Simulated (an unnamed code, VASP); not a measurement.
# NiS: VASP beside the unnamed code, part 2 of 2

Aim: how closely do two programs agree when they are given the same cell, functional and k mesh?  The cell comes out of the VASP series on this material, whose earlier steps may have relaxed, scaled or displaced it; both programs get it as it stands.

VASP 6.6.1 and the unnamed code.

So far: The starting structure; VASP: relaxation of cell and atoms, PBEsol with D3(BJ).

## Step 3: unnamed code: relaxation of cell and atoms, PBEsol with D3(BJ)

Level of this step: the unnamed code beside VASP: Kohn-Sham DFT, plane waves, PBEsol with D3(BJ) (unnamed code).

The unnamed code runs on its default PAW (the set named soft_2) files.

The same cell, functional, mesh and smearing now go to the unnamed code, which takes its cutoff from its data sets.

Contents of input.yaml:

```yaml
crystal:
  lattice:
    - [3.3726407576, 0.0, 0.0]
    - [-1.6863203788, 2.9207925739, 0.0]
    - [0.0, 0.0, 5.0401303257]
  atoms:
    - { symbol: Ni, position: [0.0, 0.0, 0.5], spin: 1.0 }
    - { symbol: Ni, position: [0.0, 0.0, 0.0], spin: -1.0 }
    - { symbol: S, position: [0.6666666667, 0.3333333333, 0.75] }
    - { symbol: S, position: [0.3333333333, 0.6666666667, 0.25] }
hamiltonian:
  xc: pbesol
  pseudopotentials: { kind: paw }
  dispersion: d3bj
magnetization:
  spin_polarized: true
kpoints:
  mp_grid: { grid: [12, 12, 8] }
scf:
  occupations: { method: methfessel_paxton, width: 0.15 }
relax:
  f_tol: 0.01
  max_steps: 60
  cell: { stress_tol: 0.05 }
output:
  forces: true
  stress: true
```

The run is started by

```sh
dft run input.yaml --threads 4 --pin off --max-ram 9216MiB --backend cpu --events-out ev --progress --plain --runs-dir out
```

Numbers of over 12 decimals in the logs are rounded to 6 here.

What it wrote:

```text
Engine: dft, aarch64-unknown-linux-gnu
Pseudopotentials: kind: paw
Pseudopotential: Ni, paw, valence charge 18, recommended cutoff 420 eV (normal), Ni.paw
Pseudopotential: S, paw, valence charge 6, recommended cutoff 420 eV (normal), S.paw
Functional definition: PBEsol
  exchange = pbesol_x
  correlation = pbesol_c
Crystal: 4 atoms, lattice volume = 49.649 Å³
Basis set: ecut = 420 eV, 953 PW (Γ), exchange–correlation on 48×48×72 points (8 copies of the dense FFT grid, shifted against one another)
Bands: 30, of which v1, the nominal top of the filled ones, is band 24 counted from 1 (23 counted from 0)
Symmetry: 12 space group operations
Space group: P-3m1 (ITA 164), of the structure as read, at distance tolerance 3.7e-5 Å
Magnetic group: BNS 194.269 (UNI 1499), of the structure as read, at distance tolerance 3.7e-5 Å
k-points: 131 of 1152
Non-local potential: Ni, projectors of the file, l = 0: 3, l = 1: 2, l = 2: 3, l = 3: 1
Non-local potential: S, projectors of the file, l = 0: 2, l = 1: 2, l = 2: 2
PAW form: soft (Blöchl's): semilocal exchange-correlation on the pseudo side does not see the compensation charge
PAW frozen core: Ni, regenerated for the run's functional, and the local potential with it (the file was generated under x = pbe(κ = 0.804, μ = 0.219515), c = pbe(β = 0.066725))
PAW frozen core: S, regenerated for the run's functional, and the local potential with it (the file was generated under x = pbe(κ = 0.804, μ = 0.219515), c = pbe(β = 0.066725))
PAW one-centre angular grid: Ni, 590 points (default); XC on 64 Gauss nodes
PAW one-centre angular grid: S, 110 points (default); XC on 64 Gauss nodes
Initial density: superposition of atomic densities (chi_scale 0.1, normalization cell)
Starting moments: Σ|m| = 2 μB on 2 of 4 sites
Starting magnetic order: altermagnet, g-wave, bulk spin-momentum locking; spin-degenerate planes through Γ normal to [0 0 1], [1 -1 0], [1 2 0], [2 1 0] of the run's lattice
Initial wavefunctions: pseudopotential atomic-orbital guess
Functional: x = pbesol(κ = 0.804, μ = 0.123457), c = pbesol(β = 0.046)
iter 1 solved again at ethr=8.31e-4 eV; its pass at ethr=3.10e-3 eV (dr2=3.99e-1 eV) is discarded
SCF iter   1: F=—  HF=-13379.021652 eV  |F-HF|=—  |Δ(HF+E_count)|=         —  Δρ=3.16e-2 (↑3.16e-2 ↓3.16e-2)  dr2=4.04e-1  dr2_m=1.51e-1  M=0.000 μB ∫|m|=1.877 μB  β_m=0.30  ethr=8.31e-4  ⟨swp⟩=1.0  Hψ=40711  notcnv=0
Mixer restart at iter 1: flushing history
preconditioner: auto → Kerker (q_TF=auto, 2.713 Å⁻¹)  [metal: Δε(μ)=0.024 eV  Ē_g=8.696 eV  σ=0.150 eV  W_gap=0.09  n_scr=22 (ndim 8)  ℏωp=29.8 eV  f_vac=0.000  D(μ)=1.54/eV (n_scr^D=8)]
spin=Collinear: Kerker preconditioning applied to the charge; magnetization (m = ρ↑ − ρ↓) channel mixes plain (no charge-response kernel on spin).
SCF iter   2: F=—  HF=-13379.874253 eV  |F-HF|=—  |Δ(HF+E_count)|=   8.53e-1  Δρ=2.63e-2 (↑2.63e-2 ↓2.63e-2)  dr2=4.92e-1  dr2_m=9.14e-2  M=0.000 μB ∫|m|=1.730 μB  β_m=0.51  ethr=8.31e-4  ⟨swp⟩=2.0  Hψ=8300  notcnv=0
SCF iter   3: F=—  HF=-13381.535343 eV  |F-HF|=—  |Δ(HF+E_count)|=    1.66e0  Δρ=2.16e-2 (↑2.16e-2 ↓2.16e-2)  dr2=4.38e-1  dr2_m=1.07e-1  M=0.000 μB ∫|m|=1.545 μB  β_m=0.69  ethr=8.31e-4  ⟨swp⟩=2.0  Hψ=11846  notcnv=0  defer=4
SCF iter   4: F=—  HF=-13382.654280 eV  |F-HF|=—  |Δ(HF+E_count)|=    1.12e0  Δρ=2.94e-2 (↑2.93e-2 ↓2.94e-2)  dr2=8.95e-1  dr2_m=1.56e-1  M=-0.000 μB ∫|m|=1.153 μB  β_m=0.43  ethr=8.31e-4  ⟨swp⟩=2.0  Hψ=11146  notcnv=0  defer=272
SCF iter   5: F=—  HF=-13382.652731 eV  |F-HF|=—  |Δ(HF+E_count)|=   1.55e-3  Δρ=1.44e-2 (↑1.44e-2 ↓1.42e-2)  dr2=1.19e-1  dr2_m=3.83e-2  M=0.000 μB ∫|m|=0.983 μB  β_m=0.37  ethr=8.31e-4  ⟨swp⟩=2.1  Hψ=12846  notcnv=0  defer=272
SCF iter   6: F=—  HF=-13382.713994 eV  |F-HF|=—  |Δ(HF+E_count)|=         —  Δρ=2.20e-2 (↑2.00e-2 ↓2.20e-2)  dr2=1.55e-2  dr2_m=1.95e-1  M=-0.001 μB ∫|m|=0.403 μB  β_m=0.94  ethr=2.48e-4  ⟨swp⟩=2.0  Hψ=10410  notcnv=0  defer=258
Mixer restart at iter 6: flushing history
SCF iter   7: F=—  HF=-13382.772064 eV  |F-HF|=—  |Δ(HF+E_count)|=   5.81e-2  Δρ=1.83e-2 (↑1.83e-2 ↓1.42e-2)  dr2=2.04e-1  dr2_m=5.43e-2  M=0.001 μB ∫|m|=0.210 μB  β_m=0.97  ethr=3.23e-5  ⟨swp⟩=2.0  Hψ=15327  notcnv=0  defer=258
SCF iter   8: F=—  HF=-13382.885111 eV  |F-HF|=—  |Δ(HF+E_count)|=   1.13e-1  Δρ=2.34e-2 (↑2.03e-2 ↓2.34e-2)  dr2=5.00e-1  dr2_m=1.08e-2  M=-0.001 μB ∫|m|=0.136 μB  β_m=0.75  ethr=3.23e-5  ⟨swp⟩=3.6  Hψ=19926  notcnv=0  defer=258
SCF iter   9: F=—  HF=-13382.745051 eV  |F-HF|=—  |Δ(HF+E_count)|=   1.40e-1  Δρ=3.01e-3 (↑3.01e-3 ↓2.49e-3)  dr2=8.30e-3  dr2_m=9.49e-5  M=0.000 μB ∫|m|=0.031 μB  β_m=0.69  ethr=3.23e-5  ⟨swp⟩=2.5  Hψ=17203  notcnv=0  defer=252
SCF iter  10: F=—  HF=-13382.747401 eV  |F-HF|=—  |Δ(HF+E_count)|=   2.35e-3  Δρ=2.24e-3 (↑1.79e-3 ↓2.24e-3)  dr2=5.06e-3  dr2_m=4.90e-5  M=0.000 μB ∫|m|=0.020 μB  β_m=0.57  ethr=1.73e-5  ⟨swp⟩=2.0  Hψ=15146  notcnv=0  defer=251
SCF iter  11: F=—  HF=-13382.747875 eV  |F-HF|=—  |Δ(HF+E_count)|=   4.74e-4  Δρ=1.36e-3 (↑1.20e-3 ↓1.36e-3)  dr2=2.04e-3  dr2_m=2.65e-5  M=0.000 μB ∫|m|=0.016 μB  β_m=0.78  ethr=1.05e-5  ⟨swp⟩=2.0  Hψ=9416  notcnv=0  defer=251
[...]
SCF iter  19: F=—  HF=-13382.734804 eV  |F-HF|=—  |Δ(HF+E_count)|=  4.37e-10  S|Δr|=    0.00e0  Δρ=5.85e-6 (↑5.85e-6 ↓2.95e-6)  dr2=3.42e-8  dr2_m=1.05e-9  M=0.000 μB ∫|m|=0.000 μB  β_m=0.78  ethr=1.64e-10  ⟨swp⟩=3.1  Hψ=21569  notcnv=0
SCF iter  20: F=—  HF=-13382.734804 eV  |F-HF|=—  |Δ(HF+E_count)|=  5.57e-10  S|Δr|=    0.00e0  Δρ=2.57e-6 (↑8.99e-7 ↓2.57e-6)  dr2=3.67e-9  dr2_m=5.24e-10  M=0.000 μB ∫|m|=0.000 μB  β_m=0.89  ethr=7.13e-11  ⟨swp⟩=3.0  Hψ=17416  notcnv=0
SCF iter  21: F=—  HF=-13382.734804 eV  |F-HF|=—  |Δ(HF+E_count)|=   1.12e-9  S|Δr|=    0.00e0  Δρ=4.09e-6 (↑2.73e-6 ↓4.09e-6)  dr2=1.91e-8  dr2_m=2.11e-10  M=0.000 μB ∫|m|=0.000 μB  β_m=0.82  ethr=7.65e-12  ⟨swp⟩=2.7  Hψ=16472  notcnv=0  recentre
SCF iter  22: F=—  HF=-13382.734804 eV  |F-HF|=—  |Δ(HF+E_count)|=  6.60e-10  S|Δr|=    0.00e0  Δρ=1.99e-6 (↑1.99e-6 ↓1.27e-6)  dr2=4.35e-9  dr2_m=6.21e-11  M=-0.000 μB ∫|m|=0.000 μB  β_m=0.91  ethr=7.65e-12  ⟨swp⟩=3.0  Hψ=21087  notcnv=0
SCF iter  23: F=-13382.734804 eV  HF=-13382.734804 eV  |F-HF|=5.11e-10  |Δ(HF+E_count)|=  1.31e-10  S|Δr|=    0.00e0  Δρ=7.88e-7 (↑7.88e-7 ↓3.68e-7)  dr2=5.16e-10  dr2_m=2.13e-11  M=-0.000 μB ∫|m|=0.000 μB  ethr=7.65e-12  ⟨swp⟩=2.0  Hψ=15191  notcnv=0
WARN: the starting moments were not kept: the SCF closed with an absolute magnetisation of 1.6e-5 μB, where they sum to 2 μB in size (2 sites). That is at most 0.1 of that sum. Measured as dr2_m measures the in/out step, that magnetisation stands 3.0e-10 eV from none, at or under the dr2_threshold of 1.0e-7 eV: it is no larger than a step whose dr2_m would equal this threshold. The system may hold no moment; this SCF [...]
SCF 1 converged in 23 iterations: F = -13382.734804 eV  dr2 = 5.16e-10
  greatest PAW one-centre occupation: 1.001 electrons in one spin orbital (limit 2), on the Ni atom at site 0 (counted from 0), in its partial waves of l = 1
relax step   1: F+E_penalty+E_count = -13382.73480382 eV  Δ(F+E_penalty+E_count) = +0.000e0 eV  max|allowed force component| = 6.672e-6 eV/Å  Δτ_max = 0.0000 Å  P = -0.157 GPa  Ω = 49.649 Å³  (23 SCF iters, dr2 threshold 1.00e-7 eV, accepted)
[...]
relax step   2: F+E_penalty+E_count = -13382.73482698 eV  Δ(F+E_penalty+E_count) = -2.316e-5 eV  max|allowed force component| = 2.583e-6 eV/Å  Δτ_max = 0.0000 Å  P = -0.077 GPa  Ω = 49.626 Å³  energy of the carried Pulay correction = +5.607e-6 eV  (8 SCF iters, dr2 threshold 7.52e-8 eV, accepted)
[...]
relax step   3: F+E_penalty+E_count = -13382.73483837 eV  Δ(F+E_penalty+E_count) = -1.140e-5 eV  max|allowed force component| = 2.921e-6 eV/Å  Δτ_max = 0.0000 Å  P = +0.000 GPa  Ω = 49.602 Å³  energy of the carried Pulay correction = +1.110e-5 eV  (8 SCF iters, dr2 threshold 2.08e-8 eV, accepted)
[...]
relax step   4: F+E_penalty+E_count = -13382.73482595 eV  Δ(F+E_penalty+E_count) = +1.242e-5 eV  max|allowed force component| = 2.687e-6 eV/Å  Δτ_max = 0.0000 Å  P = +0.001 GPa  Ω = 49.602 Å³  stress off target by 2.80e-3 GPa  SCF on the basis re-selected at this cell (its energy is not comparable with the rows above)  (8 SCF iters)
basis re-selected at this cell: Δ(F+E_penalty+E_count) = +1.242e-5 eV, ΔP = +0.000 GPa vs the last step (what re-selecting the basis moved, of the pressure what is left beyond the Pulay correction that the steps carried, after the strain that the cell walked since its last selection, with what the two solves' SCF thresholds leave and, on support functions, any second-order correction that the steps lacked; it is no m [...]
SCF converged after 8 iterations
Stability not checked: this state was not tested for a lower state beside it, because cold or Methfessel-Paxton smearing, or corrected tetrahedra, fill the levels in a way that the test cannot read (fill_not_monotonic; see scf.lower_state_search)
Magnetization: 0.0000 μB (24.0000 up, 24.0000 down)
Absolute magnetization: 0.0000 μB (∫|ρ↑−ρ↓|, with the PAW one-centre terms)
Spin contamination: 0.0000 ħ² per cell (⟨S²⟩ above its minimum at these occupations)
Per-site moments (μB) at R_I (Å): [(5.286499417533677e-7, 0.956426), (-5.037793191755017e-7, 0.956426), (3.4760337883717514e-9, 0.956426), (3.476033869491737e-9, 0.956426)]
Free energy (F): -13382.734826 eV
Harris-Foulkes:  -13382.734826 eV  (|F-HF|=0.00e0)
Internal energy: -13382.733753 eV  (E = F + TS)
E sigma→0 (E₀):  -13382.734558 eV
Entropy (-TS):   -0.001073 eV (-0.268 meV/atom)
Fermi energy:    14.652950 eV
--- Per-component energies (eV) ---
  E_band       = -629.185573
  E_kinetic    = 786.713356
  E_local      = -8749.259362  (includes V_loc(G=0)·N_el)
  E_nonlocal   = 1340.777146
  E_hartree    = 3729.597075
  E_xc         = -363.458743
  E_vxc        = -396.550662  (∫ρ·V_xc dr)
  E_paw        = -4365.598854  (= ΣΔE_a)
  E_vpaw       = -1070.061400  (= ΣTr[D̂ρ^β])
  E_aug_tail   = 0.000958  (compensation charges beyond the density's cutoff)
  E_ewald      = -5760.511932
  E_disp       = -1.511873  (pairwise vdW)
  E_core_change = 0.518476  (= ΣΔE_core)
  E_smearing   = -0.001073  (= −TS)
  E_closure    = -0.000000  (closes the sum)
  Σ components = -13382.734826   (vs F -13382.734826, Δ=0.00e0)
--- Forces (eV/Å), atoms counted from 1 ---
  atom   1  Ni    -0.00000000     0.00000000     0.00000000
  atom   2  Ni     0.00000000     0.00000000     0.00000000
  atom   3  S      0.00000000    -0.00000000    -0.00000269
  atom   4  S     -0.00000000     0.00000000     0.00000269
  max |Σ_I F_I| component: 2.65e-31 eV/Å
--- Stress (GPa, compression-positive) ---
        0.002555      -0.000000      -0.000000
       -0.000000       0.002555       0.000000
       -0.000000       0.000000      -0.002796
  P = ⅓ Tr σ = 0.0008 GPa (0.008 kbar)
--- Relaxed structure (3 steps of the walk, 3 accepted, 1 SCFs on fresh bases) ---
  F+E_penalty+E_count = -13382.73482595 eV   max|allowed force component| = 2.687e-6 eV/Å   (the final SCF, on the basis selected at the relaxed cell)
  cell:  # Å, volume = 49.6025 Å³
    - [3.371777, 0, 0]
    - [-1.685889, 2.920045, 0]
    - [0, -1.2796141346685726e-19, 5.037963]
  atoms:
    - { symbol: Ni, position: [0, 0, 0.500000] }
    - { symbol: Ni, position: [0, 0, 0] }
    - { symbol: S, position: [0.666667, 0.333333, 0.750000] }
    - { symbol: S, position: [0.333333, 0.666667, 0.250000] }
```

The job ended after 30 s (4 threads of Arm Neoverse V2, shared host; peak memory 0.57 GiB).

## Step 4: Differences

Known differences besides the PAW data sets themselves: both relaxations stop at a tolerance, which leaves soft axes loose, and VASP keeps its plane-wave basis; the data sets hold 48 valence electrons in the unnamed code (default PAW (the set named soft_2) files) and 32 in VASP; the cutoff is 420 eV in the unnamed code and 450 eV in VASP; the unnamed code makes its cores anew for this functional, VASP keeps those of its PBE data sets; VASP leaves aspherical gradient terms in its spheres out (LASPH is not set), the unnamed code keeps them; the unnamed code adds a Pulay correction to the stress that steers its cell, VASP none. Total energies have different zeros and are not compared.

Compared:

| quantity | unnamed code | VASP | difference |
| --- | --- | --- | --- |
| volume (Å³) | 49.60 | 49.59 | +0.02 % |
| edge a after relaxation, in the typed setting (Å) | 3.372 | 3.371 | +0.01 % |
| edge c after relaxation, in the typed setting (Å) | 5.038 | 5.038 | +0.00 % |

The walks stopped with 0.00 GPa left in the unnamed code and -0.02 GPa in VASP; each walk ends within a tolerance, so the volume difference is uncertain by about these residues over the bulk modulus, most in soft cells.

## Step 5: What came out

| Quantity | Value |
| --- | --- |
| difference in volume (relaxation of cell and atoms, PBEsol with D3(BJ)) | 0.019 % |

What this shows: The difference in volume is 0.019 % (relaxation of cell and atoms, PBEsol with D3(BJ)), within the 1.2 % picked in this series as the mark of a large difference, as far as the stopping tolerances let one tell. How closely two codes agree says nothing of how well the functional describes the real material.

[Lines on the potential files, build, host, timing and source positions are cut from VASP's logs without a mark.]

[Logs are printed without paths, hosts, clocks, repeated set-up lines and the standing remarks that a program may print on its own settings, such as how far it seeks lower states.]

[Hosts, paths, dates, database ids (printed as entryN), source tags and the programs' standing remarks are cut or masked in the printed files.]
